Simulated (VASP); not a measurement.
# BW2 (I4/mcm) in VASP: notebook, part 2 of 2

VASP 6.6.1. Earlier steps stand in the parts before.

## (4) Single point, PBEsol (12.72 Å³/atom)

INCAR reads:

```
  PREC = Accurate
  ENCUT = 500
  EDIFF = 1E-6
  ISMEAR = 0
  SIGMA = 0.15
  LREAL = F
  LASPH = T
  NELM = 120
  ALGO = Normal
  ISIF = 2
  LWAVE = F
  LCHARG = F
  GGA = PS
  NBANDS = 40
  GGA_COMPAT = F
```

KPOINTS reads:

```
Automatic mesh
0
Gamma
  12 12 12
```

POSCAR reads:

```
BW2
1.0
   -2.7966734820      2.7966734820      2.4386992763
    2.7966734820     -2.7966734820      2.4386992763
    2.7966734820      2.7966734820     -2.4386992763
B W
2 4
Direct
    0.2500000000      0.2500000000      0.0000000000
    0.7500000000      0.7500000000      0.0000000000
    0.6699250788      0.1699250788      0.8398501576
    0.1699250788      0.3300749212      0.5000000000
    0.3300749212      0.8300749212      0.1601498424
    0.8300749212      0.6699250788      0.5000000000
```

Potentials or basis: VASP PAW PBE potentials, release 64 (B, W_sv).

The run is started by

```console
cat potpaw_PBE.64/B/POTCAR potpaw_PBE.64/W_sv/POTCAR > POTCAR
mpirun -np 1 vasp_std > vasp.out
```

OUTCAR:

```text
PREC = Accurate
   ENCUT = 500
   EDIFF = 1E-6
   ISMEAR = 0
   LREAL = F
   LASPH = T
   NELM = 120
   ISIF = 2
   GGA = PS

 ion  position               nearest neighbor table
   1  0.250  0.250  0.000-   6 2.41   5 2.41   3 2.41   4 2.41   5 2.41   4 2.41   6 2.41   3 2.41

   2  0.750  0.750  0.000-   5 2.41   4 2.41   3 2.41   5 2.41   6 2.41   6 2.41   3 2.41   4 2.41

   3  0.670  0.170  0.840-   1 2.41   2 2.41   1 2.41   2 2.41   5 2.69   5 2.75   5 2.75   4 2.94
                             6 2.94   6 2.94   4 2.94   6 3.09   4 3.09   4 3.09   6 3.09
   4  0.170  0.330  0.500-   2 2.41   1 2.41   1 2.41   2 2.41   6 2.69   6 2.75   6 2.75   5 2.94
                             5 2.94   3 2.94   3 2.94   3 3.09   5 3.09   3 3.09   5 3.09
   5  0.330  0.830  0.160-   1 2.41   2 2.41   1 2.41   2 2.41   3 2.69   3 2.75   3 2.75   4 2.94
                             6 2.94   6 2.94   4 2.94   4 3.09   6 3.09   6 3.09   4 3.09
   6  0.830  0.670  0.500-   1 2.41   2 2.41   2 2.41   1 2.41   4 2.69   4 2.75   4 2.75   3 2.94
                             5 2.94   5 2.94   3 2.94   5 3.09   3 3.09   3 3.09   5 3.09

  LATTYP: Found a body centered tetragonal cell.
 ALAT       =     5.5933469640
 C/A-ratio  =     0.8720000000

  Lattice vectors:

 A1 = (  -2.7966734820,   2.7966734820,   2.4386992763)
 A2 = (   2.7966734820,  -2.7966734820,   2.4386992763)
[... 197 lines left out ...]
      2     -63.2854      2.00000
      3     -63.2281      2.00000
      4     -63.2281      2.00000
      5     -27.8721      2.00000
      6     -27.8286      2.00000
[... 1021 lines left out ...]
     39      14.7802      0.00000
     40      15.2475      0.00000

 [... further k-points ...]

------------------------ aborting loop because EDIFF is reached ----------------------------------------

  FORCE on cell =-STRESS in cart. coord.  units (eV):
  Direction    XX          YY          ZZ          XY          YZ          ZX
  --------------------------------------------------------------------------------------
  -------------------------------------------------------------------------------------
  Total       -6.0765804     -6.0765804     -8.1830769      0.0000000     -0.0000000      0.0000000
  in kB     -127.6051084   -127.6051084   -171.8404683      0.0000000     -0.0000000      0.0000000
  external PRESSURE =    -142.3502284 kB  Pullay stress =       0.0000000 kB

 VOLUME and BASIS-vectors are now :
 -----------------------------------------------------------------------------
  energy-cutoff  :      500.00
  volume of cell :       76.30
      direct lattice vectors                 reciprocal lattice vectors
    -2.796673482  2.796673482  2.438699276     0.000000000  0.178783831  0.205027329
     2.796673482 -2.796673482  2.438699276     0.178783831  0.000000000  0.205027329
     2.796673482  2.796673482 -2.438699276     0.178783831  0.178783831  0.000000000

 POSITION                                       TOTAL-FORCE (eV/Angst)
 -----------------------------------------------------------------------------------
      0.00000      0.00000      1.21935        -0.000000      0.000000      0.000000
      0.00000      0.00000      3.65805        -0.000000      0.000000      0.000000
      0.95045      3.74712      0.00000         0.088049      0.088049      0.000000
      1.84622      0.95045      0.00000        -0.088049      0.088049      0.000000
      1.84622     -0.95045      2.43870        -0.088049     -0.088049     -0.000000
      0.95045      1.84622      2.43870         0.088049     -0.088049     -0.000000
 -----------------------------------------------------------------------------------
    total drift:                                0.000000      0.000000     -0.000000

  FREE ENERGIE OF THE ION-ELECTRON SYSTEM (eV)
  ---------------------------------------------------
  free  energy   TOTEN  =       -70.9388962874 eV

  energy  without entropy=      -70.9013073926  energy(sigma->0) =      -70.92010184
```

OSZICAR:

```text
N       E                     dE             d eps       ncg     rms          rms(c)
DAV:   1     0.748289696993E+03    0.74829E+03   -0.34841E+04 13064   0.174E+03
DAV:   2    -0.321718518782E+02   -0.78046E+03   -0.75654E+03 13408   0.552E+02
DAV:   3    -0.751442316920E+02   -0.42972E+02   -0.40882E+02 15736   0.123E+02
DAV:   4    -0.761999365914E+02   -0.10557E+01   -0.10395E+01 15960   0.179E+01
DAV:   5    -0.762180153862E+02   -0.18079E-01   -0.18068E-01 15272   0.237E+00    0.479E+01
DAV:   6    -0.713550744217E+02    0.48629E+01   -0.17800E+01 15672   0.212E+01    0.165E+01
DAV:   7    -0.710054282934E+02    0.34965E+00   -0.18067E+00 16208   0.668E+00    0.419E+00
DAV:   8    -0.709455535088E+02    0.59875E-01   -0.11446E-01 15016   0.169E+00    0.598E-01
DAV:   9    -0.709392809349E+02    0.62726E-02   -0.11674E-02 17496   0.684E-01    0.205E-01
DAV:  10    -0.709389071713E+02    0.37376E-03   -0.15818E-03 15232   0.279E-01    0.627E-02
DAV:  11    -0.709388985259E+02    0.86454E-05   -0.12103E-04 17296   0.791E-02    0.876E-03
DAV:  12    -0.709388965169E+02    0.20090E-05   -0.10469E-05 15248   0.281E-02    0.104E-02
DAV:  13    -0.709388962874E+02    0.22955E-06   -0.69456E-07  9984   0.627E-03
   1 F= -.70938896E+02 E0= -.70920102E+02  d E =-.375889E-01
```

It took 6.3 min on 1 thread of Oxide Virtual Turin-like, shared host; peak memory 0.43 GiB.

What came out:

- Free energy: -70.9389 eV
- Pressure: -14.2 GPa
- Largest force: 0.125 eV/Å
- Band gap on the k mesh: zero (bands 31 and 32 overlap by 0.97 eV)

Forces in eV/Å, atoms in the order of the input:
```
B    0.000  0.000  0.000
B    0.000  0.000  0.000
W    0.088  0.088  0.000
W   -0.088  0.088  0.000
W   -0.088 -0.088  0.000
W    0.088 -0.088  0.000
```

Caveat: the cell stands under tension; the PAW data sets were made with another functional, which shifts forces and pressure a little; spin-orbit coupling is left out, which moves the levels of the heavy elements.

## (5) Single point, PBEsol (13.01 Å³/atom)

This run uses another cell than the first one, of 13.01 Å³/atom.

INCAR reads:

```
SYSTEM = BW2
  PREC = Accurate
  ENCUT = 500
  EDIFF = 1E-6
  ISMEAR = 0
  SIGMA = 0.15
  LREAL = .FALSE.
  LASPH = .TRUE.
  NELM = 120
  ALGO = Normal
  ISIF = 2
  LWAVE = .FALSE.
  LCHARG = .TRUE.
  GGA = PS
  LELF = .TRUE.
  LVHAR = .TRUE.
  NBANDS = 40
  GGA_COMPAT = .FALSE.
```

KPOINTS reads:

```
regular mesh
0
G
  12 12 12
  0 0 0
```

Edit POSCAR of step 4 so:

```diff
@@ -2,5 +2,5 @@
 1.0
-   -2.7966734820      2.7966734820      2.4386992763
-    2.7966734820     -2.7966734820      2.4386992763
-    2.7966734820      2.7966734820     -2.4386992763
+   -2.7583022654      2.7583022654      2.5643936162
+    2.7583022654     -2.7583022654      2.5643936162
+    2.7583022654      2.7583022654     -2.5643936162
 B W
```

Potentials or basis: VASP PAW PBE potentials, release 64 (B, W_sv).

The run is started by

```console
cat potpaw_PBE.64/B/POTCAR potpaw_PBE.64/W_sv/POTCAR > POTCAR
mpirun -np 1 vasp_std > vasp.out
```

OUTCAR:

```text
SYSTEM = BW2
   PREC = Accurate
   ENCUT = 500
   EDIFF = 1E-6
   ISMEAR = 0
   LREAL = .FALSE.
   LASPH = .TRUE.
   NELM = 120
   ISIF = 2
   GGA = PS

 ion  position               nearest neighbor table
   1  0.250  0.250  0.000-   3 2.42   5 2.42   4 2.42   6 2.42   4 2.42   6 2.42   5 2.42   3 2.42

   2  0.750  0.750  0.000-   3 2.42   5 2.42   4 2.42   6 2.42   6 2.42   4 2.42   3 2.42   5 2.42

   3  0.670  0.170  0.840-   1 2.42   2 2.42   1 2.42   2 2.42   5 2.65   5 2.85   5 2.85   4 2.90
                             6 2.90   6 2.90   4 2.90   4 3.18   6 3.18   6 3.18   4 3.18
   4  0.170  0.330  0.500-   2 2.42   1 2.42   1 2.42   2 2.42   6 2.65   6 2.85   6 2.85   5 2.90
                             5 2.90   3 2.90   3 2.90   3 3.18   5 3.18   5 3.18   3 3.18
   5  0.330  0.830  0.160-   1 2.42   2 2.42   1 2.42   2 2.42   3 2.65   3 2.85   3 2.85   4 2.90
                             6 2.90   6 2.90   4 2.90   6 3.18   4 3.18   4 3.18   6 3.18
   6  0.830  0.670  0.500-   1 2.42   2 2.42   2 2.42   1 2.42   4 2.65   4 2.85   4 2.85   3 2.90
                             5 2.90   5 2.90   3 2.90   3 3.18   5 3.18   3 3.18   5 3.18

  LATTYP: Found a body centered tetragonal cell.
 ALAT       =     5.5166045308
 C/A-ratio  =     0.9297000000

  Lattice vectors:

 A1 = (  -2.7583022654,   2.7583022654,   2.5643936162)
 A2 = (   2.7583022654,  -2.7583022654,   2.5643936162)
 A3 = (   2.7583022654,   2.7583022654,  -2.5643936162)

Analysis of symmetry for initial positions (statically):
=====================================================================
 Subroutine PRICEL returns:
 Original cell was already a primitive cell.

 Routine SETGRP: Setting up the symmetry group for a
 body centered tetragonal supercell.

 Subroutine GETGRP returns: Found 16 space group operations
 (whereof  8 operations were pure point group operations)
 out of a pool of 16 trial point group operations.

The static configuration has the point symmetry C_4h.
 The point group associated with its full space group is D_4h.

Analysis of symmetry for dynamics (positions and initial velocities):
[... 145 lines left out ...]
   GGA     = PS    functional components
   LHFCALC =     F    Hartree Fock is set to
   AEXX    =    0.0000 exact exchange contribution
   IVDW    =     0    specifies the selected vdW correction
   LEPSILON=     F    determine dielectric tensor
   LRPA    =     F    only Hartree local field effects (RPA)
 non-spin polarized calculation
 Gauss-broadening in eV      SIGMA  =   0.15
  energy-cutoff  :      500.00
  volume of cell :       78.04
 maximum number of plane-waves:      2003
 NGX is ok and might be reduce to    36
   NGX = 17   NGY = 17   NGZ = 17

 number of electron      62.0000001 magnetization

 Free energy of the ion-electron system (eV)
  ---------------------------------------------------
  ext. energy  EPLUGINS =         0.00000000
  ---------------------------------------------------
  free energy    TOTEN  =       -70.51775177 eV

  energy without entropy =      -70.47935897  energy(sigma->0) =      -70.49855537

 E-fermi :  10.5080     XC(G=0): -13.4443

 val. band max:       10.4980194015   @ k =   0.4167   0.1667  -0.0000
 cond. band min:      10.5130799674   @ k =  -0.1667   0.2500   0.1667
 fundamental gap:      0.0150605659
 Fermi energy:        10.5079529421

 k-point     1 :       0.0000    0.0000    0.0000
  band No.  band energies     occupation
      1     -63.7177      2.00000
      2     -63.6425      2.00000
      3     -63.6010      2.00000
      4     -63.6010      2.00000
      5     -28.2788      2.00000
      6     -28.1185      2.00000
[... 1021 lines left out ...]
     39      14.2542      0.00000
     40      14.7460      0.00000

 [... further k-points ...]

------------------------ aborting loop because EDIFF is reached ----------------------------------------

  FORCE on cell =-STRESS in cart. coord.  units (eV):
  Direction    XX          YY          ZZ          XY          YZ          ZX
  --------------------------------------------------------------------------------------
  -------------------------------------------------------------------------------------
  Total       -6.7165798     -6.7165798    -14.7674882      0.0000000     -0.0000000      0.0000000
  in kB     -137.8892376   -137.8892376   -303.1718158      0.0000000     -0.0000000      0.0000000
  external PRESSURE =    -192.9834303 kB  Pullay stress =       0.0000000 kB

 VOLUME and BASIS-vectors are now :
 -----------------------------------------------------------------------------
  energy-cutoff  :      500.00
  volume of cell :       78.04
      direct lattice vectors                 reciprocal lattice vectors
    -2.758302265  2.758302265  2.564393616     0.000000000  0.181270924  0.194977868
     2.758302265 -2.758302265  2.564393616     0.181270924  0.000000000  0.194977868
     2.758302265  2.758302265 -2.564393616     0.181270924  0.181270924  0.000000000

 POSITION                                       TOTAL-FORCE (eV/Angst)
 -----------------------------------------------------------------------------------
      0.00000      0.00000      1.28220         0.000000     -0.000000     -0.000000
      0.00000      0.00000      3.84659         0.000000     -0.000000     -0.000000
      0.93741      3.69571      0.00000         0.292476      0.292476     -0.000000
      1.82089      0.93741      0.00000        -0.292476      0.292476     -0.000000
      1.82089     -0.93741      2.56439        -0.292476     -0.292476      0.000000
      0.93741      1.82089      2.56439         0.292476     -0.292476     -0.000000
 -----------------------------------------------------------------------------------
    total drift:                                0.000000      0.000000     -0.000000

  FREE ENERGIE OF THE ION-ELECTRON SYSTEM (eV)
  ---------------------------------------------------
  free  energy   TOTEN  =       -70.5177517674 eV

  energy  without entropy=      -70.4793589657  energy(sigma->0) =      -70.49855537
```

OSZICAR:

```text
N       E                     dE             d eps       ncg     rms          rms(c)
DAV:   1     0.750239667339E+03    0.75024E+03   -0.34817E+04 13048   0.173E+03
DAV:   2    -0.311308113461E+02   -0.78137E+03   -0.75758E+03 13312   0.552E+02
DAV:   3    -0.749582041245E+02   -0.43827E+02   -0.41634E+02 15952   0.123E+02
DAV:   4    -0.760500297508E+02   -0.10918E+01   -0.10755E+01 15992   0.180E+01
DAV:   5    -0.760685378333E+02   -0.18508E-01   -0.18497E-01 15176   0.239E+00    0.462E+01
DAV:   6    -0.709138103843E+02    0.51547E+01   -0.21033E+01 16056   0.220E+01    0.153E+01
DAV:   7    -0.705882808914E+02    0.32553E+00   -0.18398E+00 16480   0.655E+00    0.426E+00
DAV:   8    -0.705246585186E+02    0.63622E-01   -0.12757E-01 15064   0.175E+00    0.613E-01
DAV:   9    -0.705182440026E+02    0.64145E-02   -0.15130E-02 17504   0.743E-01    0.225E-01
DAV:  10    -0.705177694356E+02    0.47457E-03   -0.24684E-03 15480   0.329E-01    0.610E-02
DAV:  11    -0.705177553654E+02    0.14070E-04   -0.14393E-04 17344   0.855E-02    0.122E-02
DAV:  12    -0.705177521602E+02    0.32052E-05   -0.18547E-05 16000   0.275E-02    0.108E-02
DAV:  13    -0.705177517674E+02    0.39275E-06   -0.80495E-07  9856   0.749E-03
   1 F= -.70517752E+02 E0= -.70498555E+02  d E =-.383928E-01
```

stdout:

```text
POSCAR found type information on POSCAR B W
 POSCAR found :  2 types and       6 ions
 scaLAPACK will be used
 -----------------------------------------------------------------------------
|                                                                             |
|                                                                             |
|     You enforced a specific xc type in the INCAR file but a different       |
|     I HOPE YOU KNOW WHAT YOU ARE DOING!                                     |
|                                                                             |
 -----------------------------------------------------------------------------

 LDA part: xc-table for (Slater+PW92), standard interpolation
 POSCAR, INCAR and KPOINTS ok, starting setup
 FFT: planning ... GRIDC
 FFT: planning ... GRID_SOFT
 FFT: planning ... GRID
 WAVECAR not read
 entering main loop
```

Wall time 6.1 min (1 thread of Oxide Virtual Turin-like, shared host); peak memory 0.43 GiB.

Results:

```
Free energy            : -70.5178 eV
Pressure               : -19.3 GPa
Largest force          : 0.414 eV/Å
Band gap on the k mesh : zero (bands 31 and 32 overlap by 0.80 eV)
```

Forces in eV/Å, atoms in the order of the input:
```
B    0.000  0.000  0.000
B    0.000  0.000  0.000
W    0.292  0.292  0.000
W   -0.292  0.292  0.000
W   -0.292 -0.292  0.000
W    0.292 -0.292  0.000
```

Stress tensor (GPa, compression positive):
```
-13.79   0.00   0.00
  0.00 -13.79   0.00
  0.00   0.00 -30.32
```

Caveat: the stress differs along the axes, from -30 to -14 GPa; the PAW data sets were made with another functional, which shifts forces and pressure a little; spin-orbit coupling is left out, which moves the levels of the heavy elements.

## (6) Single point, PBEsol (13.01 Å³/atom)

This run uses another cell than the first one, of 13.01 Å³/atom.

INCAR reads:

```
SYSTEM = BW2
ALGO     = Normal         ! electronic algorithm
EDIFF    = 1E-6           ! SCF threshold, eV
ENCUT    = 500            ! plane-wave cutoff, eV
GGA      = PS             ! functional
GGA_COMPAT= .False.      
ISIF     = 2              ! what is computed and relaxed
ISMEAR   = 0              ! smearing method
LASPH    = .True.         ! aspherical terms in the spheres
LCHARG   = .False.        ! write CHGCAR
LREAL    = .False.        ! projectors in reciprocal space
LWAVE    = .False.        ! write WAVECAR
NBANDS   = 40             ! bands
NELM     = 120            ! most SCF steps
PREC     = Accurate       ! precision mode
SIGMA    = 0.15           ! smearing width, eV
```

KPOINTS reads:

```
k-points
0
Gamma
  12 12 12
  0 0 0
```

Edit POSCAR of step 5 so:

```diff
@@ -2,5 +2,5 @@
 1.0
-   -2.7583022654      2.7583022654      2.5643936162
-    2.7583022654     -2.7583022654      2.5643936162
-    2.7583022654      2.7583022654     -2.5643936162
+   -2.8481066542      2.8481066542      2.4052260694
+    2.8481066542     -2.8481066542      2.4052260694
+    2.8481066542      2.8481066542     -2.4052260694
 B W
```

Potentials or basis: VASP PAW PBE potentials, release 64 (B, W_sv).

The run is started by

```console
cat potpaw_PBE.64/B/POTCAR potpaw_PBE.64/W_sv/POTCAR > POTCAR
mpirun -np 1 vasp_std > vasp.out
```

It took 5 min on 1 thread of Oxide Virtual Turin-like, shared host; peak memory 0.43 GiB.

Results (log left out):

```
Free energy            : -70.7531 eV
Pressure               : -20.4 GPa
Largest force          : 0.057 eV/Å
Band gap on the k mesh : zero (bands 31 and 32 overlap by 0.96 eV)
```

Forces on the atoms (eV/Å):
```
B    0.000  0.000  0.000
B    0.000  0.000  0.000
W    0.040  0.040  0.000
W   -0.040  0.040  0.000
W   -0.040 -0.040  0.000
W    0.040 -0.040  0.000
```

Stress tensor (GPa, compression positive):
```
-21.69   0.00   0.00
  0.00 -21.69   0.00
  0.00   0.00 -17.88
```

Levels at points of the mesh, in eV from the Fermi level:
| k point | band 29 | band 30 | band 31 | band 32 | band 33 | band 34 |
| --- | --- | --- | --- | --- | --- | --- |
| (0.00, 0.00, 0.00) | -1.30 | -1.05 | 0.06 | 0.66 | 0.66 | 1.24 |
| (0.50, 0.00, 0.00) | -1.72 | -1.72 | 0.31 | 0.31 | 1.81 | 1.81 |
| (0.50, 0.50, 0.00) | -1.07 | -0.56 | -0.44 | 0.29 | 0.31 | 0.70 |
| (0.50, 0.50, 0.50) | -1.78 | -1.77 | -1.00 | 0.11 | 0.11 | 0.19 |

Caveat: the cell stands under tension; the PAW data sets were made with another functional, which shifts forces and pressure a little; spin-orbit coupling is left out, which moves the levels of the heavy elements.

## (7) Overview

```csv
cell,gap on the mesh (eV),pressure (GPa),largest force (eV/Å)
"a = 4.656 Å, angles 105.2, 105.2, 118.3°, 6 atoms",none,-14.2,0.02
"a = 4.633 Å, angles 107.6, 107.6, 113.4°, 6 atoms",none,-13.1,0.42
"a = 4.647 Å, angles 106.0, 106.0, 116.7°, 6 atoms",none,-14.2,0.12
"a = 4.668 Å, angles 107.6, 107.6, 113.4°, 6 atoms",none,-19.3,0.41
"a = 4.691 Å, angles 105.2, 105.2, 118.3°, 6 atoms",none,-20.4,0.06
```

Alike in all rows: task single point; level PBEsol; potentials or basis VASP PAW PBE potentials, release 64 (B, W_sv); no spin polarisation; k mesh 12 × 12 × 12; cutoff (eV) 500; smearing gaussian 0.15 eV.

Caveats: the PAW data sets were made with another functional, which shifts forces and pressure a little; spin-orbit coupling is left out, which moves the levels of the heavy elements; the cell stands under tension (at least some runs); the stress differs along the axes, from -25 to -7 GPa (at least some runs); the stress differs along the axes, from -30 to -14 GPa (at least some runs).

Absolute energies hang on the potentials; compare differences alone.

The gap in the log of VASP goes by the Fermi energy; the results here count the filled bands.